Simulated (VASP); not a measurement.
# Quasiparticle energies of BN in VASP

Aim: the quasiparticle gap of BN, and what it costs to get it. The cell has space group Fmm2, a computed entry that need not be the common form of this compound. The start is a computed cell from the Materials Project.

Main program and level: VASP 6.6.1; LDA; plane waves and PAW (N_GW, B_GW), in the first sound run; inputs show where later runs differ.

## (1) Starting point

Symmetry: Fmm2, No. 42, orthorhombic system. The conventional cell has a = 2.503 Å, b = 6.991 Å, c = 4.332 Å, α = 90.00°, β = 90.00°, γ = 90.00°. Nearest to N lie 3 B at 1.44 Å. Nearest to B lie 3 N at 1.44 Å. Farther neighbours and most contacts between anions are not listed.

As a file:

```
N B
1.0
     0.00000    3.49532    2.16609
     1.25163    0.00000    2.16609
     1.25163    3.49532    0.00000
N B
1 1
Direct
  0.66665 0.66665 0.33335
  0.00005 0.00005 0.99995
```

## (2) Ground state

The orbitals come from a self-consistent LDA run with a tight EDIFF and a narrow smearing. KPOINTS_OPT adds the bands along a path, which shows whether the mesh holds the band edges.

File INCAR:

```
SYSTEM = BN
PREC = Accurate
ENCUT = 450
EDIFF = 1E-08
NELM = 100
ISMEAR = 0
SIGMA = 0.01
LREAL = .FALSE.
ALGO = Normal
GGA = CA
NBANDS = 10
LORBIT = 11
LWAVE = .TRUE.
LCHARG = .FALSE.
KPAR = 4
```

File POSCAR:

```
BN
1.0
    0.0000000000      3.4953158300      2.1660912400
    1.2516321000      0.0000000000      2.1660912400
    1.2516321000      3.4953158300      0.0000000000
N B
1 1
Direct
    0.6666513400      0.6666513400      0.3333486600
    0.0000486500      0.0000486500      0.9999513500
```

File KPOINTS:

```
Automatic mesh
0
Gamma
6 6 6
0 0 0
```

File KPOINTS_OPT:

```
Line mode
12
Line-mode
Reciprocal
  0.00000000   0.00000000   0.00000000 GAMMA
 -0.50000000  -0.50000000   0.00000000 Y

 -0.50000000  -0.50000000   0.00000000 Y
 -1.00000000  -0.50000000  -0.50000000 T

 -1.00000000  -0.50000000  -0.50000000 T
 -0.50000000   0.00000000  -0.50000000 Z

 -0.50000000   0.00000000  -0.50000000 Z
  0.00000000   0.00000000   0.00000000 GAMMA

  0.00000000   0.00000000   0.00000000 GAMMA
  0.00000000  -0.36552865  -0.36552865 X

  0.00000000  -0.36552865  -0.36552865 X
 -0.50000000  -0.69858500  -0.19858500 A1

 -0.50000000  -0.69858500  -0.19858500 A1
 -0.50000000  -0.50000000   0.00000000 Y

 -1.00000000  -0.50000000  -0.50000000 T
 -1.00000000  -0.63447135  -0.63447135 X1

  0.00000000  -0.36552865  -0.36552865 X
 -0.50000000  -0.30141500  -0.80141500 A

 -0.50000000  -0.30141500  -0.80141500 A
 -0.50000000   0.00000000  -0.50000000 Z

 -0.50000000  -0.50000000  -0.50000000 L
  0.00000000   0.00000000   0.00000000 GAMMA
```

Potentials, in the order of the species: N_GW and B_GW (LDA family, release 64).

On the command line:

```bash
> mpirun -np 4 vasp_std
```

The log of the run:

```text
[banner, memory and clock lines left out]
running    4 mpi-ranks, on    1 nodes
 distrk:  each k-point on    1 cores,    4 groups
 distr:  one band on    1 cores,    1 groups

 POSCAR found type information on POSCAR N B
 POSCAR found :  2 types and       2 ions
 LDA part: xc-table for (Slater(with rela. corr.)+CA(PZ))
 , standard interpolation
 POSCAR, INCAR and KPOINTS ok, starting setup
 FFT: planning ... GRIDC
 FFT: planning ... GRID_SOFT
 FFT: planning ... GRID
 WAVECAR not read
 entering main loop
       N       E                     dE             d eps       ncg     rms          rms(c)
DAV:   1     0.276934718112E+02    0.27693E+02   -0.44768E+03   920   0.744E+02
DAV:   2    -0.198213249221E+02   -0.47515E+02   -0.44337E+02  1072   0.225E+02
DAV:   3    -0.212505001987E+02   -0.14292E+01   -0.14254E+01  1216   0.360E+01
DAV:   4    -0.212577034881E+02   -0.72033E-02   -0.72022E-02  1220   0.281E+00
DAV:   5    -0.212577351729E+02   -0.31685E-04   -0.31684E-04  1152   0.160E-01    0.753E+00
DAV:   6    -0.195642397012E+02    0.16935E+01   -0.56408E+00  1314   0.190E+01    0.268E+00
DAV:   7    -0.193571740746E+02    0.20707E+00   -0.23089E-01  1306   0.406E+00    0.140E+00
DAV:   8    -0.192975911371E+02    0.59583E-01   -0.14733E-01  1330   0.285E+00    0.197E-01
DAV:   9    -0.192974853862E+02    0.10575E-03   -0.27012E-03  1054   0.514E-01    0.650E-02
DAV:  10    -0.192974628437E+02    0.22542E-04   -0.25513E-04  1248   0.191E-01    0.126E-02
DAV:  11    -0.192974667942E+02   -0.39505E-05   -0.10745E-05  1058   0.277E-02    0.630E-03
DAV:  12    -0.192974661679E+02    0.62629E-06   -0.22743E-06  1218   0.152E-02    0.625E-04
DAV:  13    -0.192974662066E+02   -0.38691E-07   -0.39948E-08  1072   0.189E-03    0.857E-05
DAV:  14    -0.192974662100E+02   -0.34238E-08   -0.49709E-10   638   0.199E-04
   1 F= -.19297466E+02 E0= -.19297466E+02  d E =-.256502E-38
 Start KPOINTS_OPT (optional k-point list driver)
k-point batch [1-46\132]
       N       E                     dE             ncg
DAV:   1     0.195604106345E+03   -0.10051E+05      928
DAV:   2    -0.178440658930E+04   -0.19800E+04     1192
DAV:   3    -0.184396316161E+04   -0.59557E+02     1172
DAV:   4    -0.184431623310E+04   -0.35307E+00     1214
DAV:   5    -0.184431815727E+04   -0.19242E-02     1184
DAV:   6    -0.184431817158E+04   -0.14308E-04     1280
DAV:   7    -0.184431817170E+04   -0.11814E-06     1202
DAV:   8    -0.184431817170E+04    0.72669E-09     1196
[...]
k-point batch [93-132\132]
       N       E                     dE             ncg
DAV:   1     0.248178179023E+04   -0.12332E+05      800
DAV:   2     0.880667238541E+03   -0.16011E+04      998
DAV:   3     0.824183081934E+03   -0.56484E+02     1108
DAV:   4     0.823893001282E+03   -0.29008E+00     1086
DAV:   5     0.823891561115E+03   -0.14402E-02     1128
DAV:   6     0.823891554322E+03   -0.67926E-05     1070
DAV:   7     0.823891554282E+03   -0.40087E-07     1110
DAV:   8     0.823891554282E+03    0.19622E-09     1024
 writing wavefunctions
```

Run time: 5.4 s. Hardware: 4 MPI ranks of Intel Xeon 6975P-C (Granite Rapids), shared host; peak memory 0.46 GiB.

Lines that name or quote the potential files are left out of all logs, and their timing lines are given in words.

From OUTCAR (step 2):

```text
ion  position               nearest neighbor table
   1  0.667  0.667  0.333-   2 1.44   2 1.44   2 1.44
   2  0.000  0.000  1.000-   1 1.44   1 1.44   1 1.44

  LATTYP: Found a face centered orthorhombic cell.
 ALAT       =     2.5032642000
 B/A-ratio  =     1.7306133647
 C/A-ratio  =     2.7926064137

 Subroutine GETGRP returns: Found  4 space group operations
 (whereof  4 operations were pure point group operations)

The static configuration has the point symmetry C_2v.

 Found     46 irreducible k-points:

   k-points           NKPTS =     46   k-points in BZ     NKDIM =     46   number of bands    NBANDS=     10

   dimension x,y,z NGX =    28 NGY =   18 NGZ =   28
   dimension x,y,z NGXF=    56 NGYF=   36 NGZF=   56

   ENCUT  =  450.0 eV  33.07 Ry    5.75 a.u.   7.11  4.33  6.42*2*pi/ulx,y,z

   NELECT =       8.0000    total number of electrons

 k-points in reciprocal lattice and weights: Automatic mesh
   0.00000000  0.00000000  0.00000000       0.005
   0.16666667  0.00000000 -0.00000000       0.037
   0.33333333  0.00000000  0.00000000       0.037
   0.50000000  0.00000000  0.00000000       0.019
   0.16666667  0.16666667  0.00000000       0.009
   0.33333333  0.16666667  0.00000000       0.037
   0.50000000  0.16666667  0.00000000       0.037
  -0.33333333  0.16666667  0.00000000       0.037
  -0.16666667  0.16666667  0.00000000       0.019
[...]
-0.16666667  0.33333333  0.50000000       0.009
   0.00000000  0.50000000  0.50000000       0.005

 average (electrostatic) potential at core
       1 -67.2196       2 -34.5858

 E-fermi :   1.9839

 k-point     1 :       0.0000    0.0000    0.0000
  band No.  band energies     occupation
      1     -15.7649      2.00000
      2      -2.6156      2.00000
      3       0.4575      2.00000
      4       0.4653      2.00000
      5       6.4053      0.00000
      6      13.2890      0.00000
      7      13.3506      0.00000
      8      14.7028      0.00000
      9      16.3913      0.00000
    ...

 k-point     2 :       0.1667    0.0000   -0.0000
  band No.  band energies     occupation
      1     -15.2170      2.00000
      2      -2.0855      2.00000
      3      -1.4709      2.00000
      4      -0.4298      2.00000
      5       7.5519      0.00000
      6      12.9298      0.00000
      7      13.1140      0.00000
      8      15.5019      0.00000
      9      17.8964      0.00000
    ...

 k-point     3 :       0.3333    0.0000    0.0000
  band No.  band energies     occupation
      1     -13.7448      2.00000
      2      -5.0216      2.00000
      3      -1.7892      2.00000
      4      -0.5301      2.00000
      5       8.5887      0.00000
      6      10.7597      0.00000
      7      13.0576      0.00000
      8      19.3986      0.00000
      9      20.2846      0.00000
    ...

  Total       -0.9849047     -0.4114300     -0.9822174      0.0000000      0.0000000      0.0000000
  in kB      -83.2597139    -34.7805726    -83.0325428      0.0000000      0.0000000      0.0000000
  external PRESSURE =     -67.0242765 kB  Pullay stress =       0.0000000 kB

  energy-cutoff  :      450.00
  volume of cell :       18.95
      direct lattice vectors                 reciprocal lattice vectors
     0.000000000  3.495315830  2.166091240    -0.399478409  0.143048590  0.230830535
     1.251632100  0.000000000  2.166091240     0.399478409 -0.143048590  0.230830535
     1.251632100  3.495315830  0.000000000     0.399478409  0.143048590 -0.230830535

 POSITION                                       TOTAL-FORCE (eV/Angst)
 -----------------------------------------------------------------------------------
      1.25163      3.49532      2.88806         0.000000      0.000000     -0.009658
      1.25163      3.49532      0.00021         0.000000      0.000000      0.009658
 -----------------------------------------------------------------------------------
    total drift:                                0.000002     -0.000001      0.000064

  FREE ENERGIE OF THE ION-ELECTRON SYSTEM (eV)
  ---------------------------------------------------
  free  energy   TOTEN  =       -19.2974662100 eV

  energy  without entropy=      -19.2974662100  energy(sigma->0) =      -19.29746621

 total charge
# of ion       s       p       d       tot
------------------------------------------
    1        1.177   2.714   0.000   3.891
    2        0.697   1.326   0.000   2.023
--------------------------------------------------
tot          1.874   4.039   0.000   5.914

[... 3 further parts left out ...]
```

This step gave:

```yaml
free_energy_toten: -19.30 eV
fermi_energy: 1.984 eV
pressure: -6.702 GPa
least_gap_on_mesh_and_path: 3.573 eV
least_direct_gap_on_mesh_and_path: 4.420 eV
```

The highest empty bands on the path are converged less tightly, to about 0.1 eV. Electronic bands along the path, in eV, zero at the valence-band top; v1 is the highest filled band, c1 the lowest empty one:

| point | v3 | v2 | v1 | c1 | c2 |
| --- | --- | --- | --- | --- | --- |
| Γ | -4.59 | -1.51 | -1.51 | 4.43 | 11.32 |
| 0.45 of the way | -4.77 | -3.35 | -2.93 | 6.01 | 10.04 |
| Y | -9.12 | -4.31 | -0.59 | 5.58 | 9.26 |
| 0.45 of the way | -9.04 | -4.32 | -1.04 | 4.55 | 9.64 |
| T | -8.93 | -4.35 | -1.57 | 3.57 | 9.81 |
| 0.45 of the way | -5.66 | -4.36 | -3.35 | 7.50 | 10.28 |
| Z | -6.30 | -1.53 | -1.50 | 9.18 | 11.27 |
| 0.45 of the way | -5.65 | -1.52 | -1.51 | 6.88 | 11.32 |
| Γ | -4.59 | -1.51 | -1.51 | 4.43 | 11.32 |
| 0.45 of the way | -5.61 | -4.06 | -2.68 | 6.94 | 8.25 |
| X | -8.24 | -6.90 | -0.61 | 3.99 | 11.89 |
| 0.55 of the way | -8.83 | -4.26 | -1.64 | 4.97 | 9.74 |
| A1 | -8.19 | -7.02 | -0.50 | 4.80 | 12.71 |
| 0.45 of the way | -8.61 | -6.27 | -0.13 | 5.17 | 11.47 |
| Y | -9.12 | -4.31 | -0.59 | 5.58 | 9.26 |
| jump to T | -8.93 | -4.35 | -1.57 | 3.57 | 9.81 |
| 0.45 of the way | -8.77 | -5.13 | -1.34 | 3.70 | 10.97 |
| X1 | -8.24 | -6.90 | -0.61 | 3.99 | 11.89 |
| jump to X | -8.24 | -6.90 | -0.61 | 3.99 | 11.89 |
| 0.55 of the way | -8.15 | -7.24 | -0.16 | 4.39 | 11.34 |
| A | -8.19 | -7.02 | -0.50 | 4.80 | 12.71 |
| 0.55 of the way | -4.81 | -4.69 | -3.41 | 8.48 | 11.58 |
| Z | -6.30 | -1.53 | -1.50 | 9.18 | 11.27 |
| jump to L | -9.03 | -4.31 | -1.11 | 4.39 | 9.72 |
| 0.55 of the way | -4.73 | -3.58 | -2.94 | 6.39 | 9.74 |
| Γ | -4.59 | -1.51 | -1.51 | 4.43 | 11.32 |

Of the projections kept (N, B), the largest for each band there; the rest of the weight can lie on other orbitals:

| point | v3 | v2 | v1 | c1 | c2 |
| --- | --- | --- | --- | --- | --- |
| Γ | N 0.64 | N 0.70 | N 0.70 | N 1.00 | B 0.82 |
| Y | N 0.50 | N 0.60 | N 0.89 | B 0.89 | B 0.53 |
| T | N 0.50 | N 0.60 | N 0.86 | B 0.84 | B 0.71 |
| Z | N 0.62 | N 0.70 | N 0.70 | N 0.99 | B 0.82 |
| Γ | N 0.64 | N 0.70 | N 0.70 | N 1.00 | B 0.82 |
| X | N 0.54 | N 0.50 | N 0.96 | B 0.93 | N 0.51 |

The electronic bands as a text plot (rows in eV, shown from -8.0 to 8.0 only; labels by their first letter):

```
    7.6 |                                              +
    7.0 |   ++                 +                             +
    6.3 |  +        +         +                       +     +
    5.6 |     ++          +     +           ++                +
    5.0 | +                  +   +   +++++++        ++         +
    4.3 |+      +  +       ++     +++            +++       +    +
    3.6 |        ++                           +++
    3.0 |
    2.3 |
    1.6 |
    1.0 |
    0.3 |
   -0.4 |      *                 ***      ****   ****
   -1.0 |     * *               *   **   *     **    *     *
   -1.7 |*   *   **    *******        ***     *          **     *
   -2.3 | * *      *  **     *                           *  * **
   -3.0 | **         **       **                      * *    * *
   -3.7 |  ***      *                                   *   * *
   -4.3 |**   ****** *     *****      **     **        *   *   **
   -5.0 |  *         *    *             *      *        *
   -5.7 |             *        **    *      *         **     *
   -6.3 |           *  ***       *  *    *      *    *   **
   -7.0 |   *                     **      **     **** *
   -7.7 |    *                  **                          *
         Γ    Y   T     Z  Γ       X      A  Y|X|X  A    Z|L    Γ
```

The cell has a gap of 3.57 eV on mesh and path and a pressure of -6.7 GPa, which holds the misfit of the given cell and coordinates with this functional, and any error of cutoff, mesh and data sets.

## (3) Empty bands, functional LDA

The next step needs empty bands that the ground-state run didn't converge, so the Hamiltonian is diagonalised exactly for NBANDS bands, in a single step. LOPTICS writes the k-derivatives of the orbitals (WAVEDER), which give the long-wavelength limit of the screening.

File INCAR:

```
SYSTEM = BN
PREC = Accurate
ENCUT = 450
ISMEAR = 0
SIGMA = 0.01
LREAL = .FALSE.
GGA = CA
NBANDS = 104
ALGO = Exact
NELM = 1
LWAVE = .TRUE.
LCHARG = .FALSE.
LOPTICS = .TRUE.
NEDOS = 1000
CSHIFT = 0.1
```

POSCAR is that of step 2.

KPOINTS is that of step 2.

On the command line:

```bash
> mpirun -np 4 vasp_std
```

The log of the run:

```text
[banner, memory and clock lines left out]
running    4 mpi-ranks, on    1 nodes
 distrk:  each k-point on    4 cores,    1 groups
 distr:  one band on    1 cores,    4 groups

 POSCAR found type information on POSCAR N B
 POSCAR found :  2 types and       2 ions
 LDA part: xc-table for (Slater(with rela. corr.)+CA(PZ))
 , standard interpolation
 found WAVECAR, reading the header
  number of bands has changed, file:    10 present:   104
  trying to continue reading WAVECAR, but it might fail
 POSCAR, INCAR and KPOINTS ok, starting setup
 FFT: planning ... GRIDC
 FFT: planning ... GRID_SOFT
 FFT: planning ... GRID
 reading WAVECAR
 random initialization beyond band           10
 the WAVECAR file was read successfully
 initial charge from wavefunction
 entering main loop
       N       E                     dE             d eps       ncg     rms          rms(c)
DIA:   1    -0.192974662116E+02   -0.19297E+02    0.00000E+00     0   0.000E+00
   1 F= -.19297466E+02 E0= -.19297466E+02  d E =-.397532E-24
 writing wavefunctions
 optical routines
 imaginary and real dielectric function
 recalculating local potential from charge density
 direction            1
 direction            2
 direction            3
```

Wall time 5 s (4 MPI ranks); peak memory 0.61 GiB; 17 s of CPU time.

Parts of OUTCAR (step 3):

```text
The static configuration has the point symmetry C_2v.

 Found     46 irreducible k-points:

   k-points           NKPTS =     46   k-points in BZ     NKDIM =     46   number of bands    NBANDS=    104

   NELECT =       8.0000    total number of electrons

 E-fermi :   1.9631

 k-point     5 :       0.1667    0.1667    0.0000
  band No.  band energies     occupation
      1     -15.2291      2.00000
      2      -1.9399      2.00000
      3      -1.5121      2.00000
      4      -0.4237      2.00000
      5       7.3013      0.00000
      6      13.0929      0.00000
      7      13.1454      0.00000
      8      15.5513      0.00000
      9      17.7148      0.00000
    ...

 k-point     6 :       0.3333    0.1667    0.0000
  band No.  band energies     occupation
      1     -14.2134      2.00000
      2      -3.6940      2.00000
      3      -2.1235      2.00000
      4      -0.8005      2.00000
      5       9.0456      0.00000
      6      10.6981      0.00000
      7      14.1048      0.00000
      8      16.5607      0.00000
      9      20.1091      0.00000
    ...

  Total       -0.9848490     -0.4114018     -0.9821730      0.0000000      0.0000000      0.0000000
  in kB      -83.2550070    -34.7781880    -83.0287940      0.0000000      0.0000000      0.0000000
  external PRESSURE =     -67.0206630 kB  Pullay stress =       0.0000000 kB

 POSITION                                       TOTAL-FORCE (eV/Angst)
 -----------------------------------------------------------------------------------
      1.25163      3.49532      2.88806         0.000000      0.000000     -0.009654
      1.25163      3.49532      0.00021         0.000000      0.000000      0.009654
 -----------------------------------------------------------------------------------
    total drift:                                0.000002     -0.000001      0.000068

  FREE ENERGIE OF THE ION-ELECTRON SYSTEM (eV)
  ---------------------------------------------------
  free  energy   TOTEN  =       -19.2974662116 eV

  energy  without entropy=      -19.2974662116  energy(sigma->0) =      -19.29746621

 plasma frequency squared (from intraband transitions) (eV^2)
  --------------------------------------------------------------------------------------
       0.000       0.000       0.000
       0.000       0.000       0.000
       0.000       0.000       0.000

[... 11 parts as in an earlier step ...]

[... 1 further part left out ...]
```

The gap is read on the k-mesh alone, so it is an upper bound where the band edges lie off the mesh.

A gap read on the k-mesh alone can miss the band edges.

Numbers from this step:

```
gap on the k-mesh              : 3.649 eV
least direct gap on the k-mesh : 4.421 eV
```

WAVECAR now holds 104 bands for 8 electrons. Its independent-particle dielectric tensor has xx, yy, zz = 4.8, 2.9, 4.8 on this mesh, which isn't tested for convergence in mesh or bands and lacks local fields.

(Continued in part 2 of 8.)

[Lines on the potential files, build, host, timing and source positions are cut from VASP's logs without a mark.]

[Logs are printed without paths, hosts, clocks, repeated set-up lines and the standing remarks that a program may print on its own settings, such as how far it seeks lower states.]

[Hosts, paths, dates, database ids (printed as entryN), source tags and the programs' standing remarks are cut or masked in the printed files.]

[Pressures printed for these runs are not shown converged in the cutoff: they can be off by several GPa and have the wrong sign.]

[In band tables of VASP the shares of atoms and orbitals are scaled to a sum of 1 inside the atoms' spheres.]
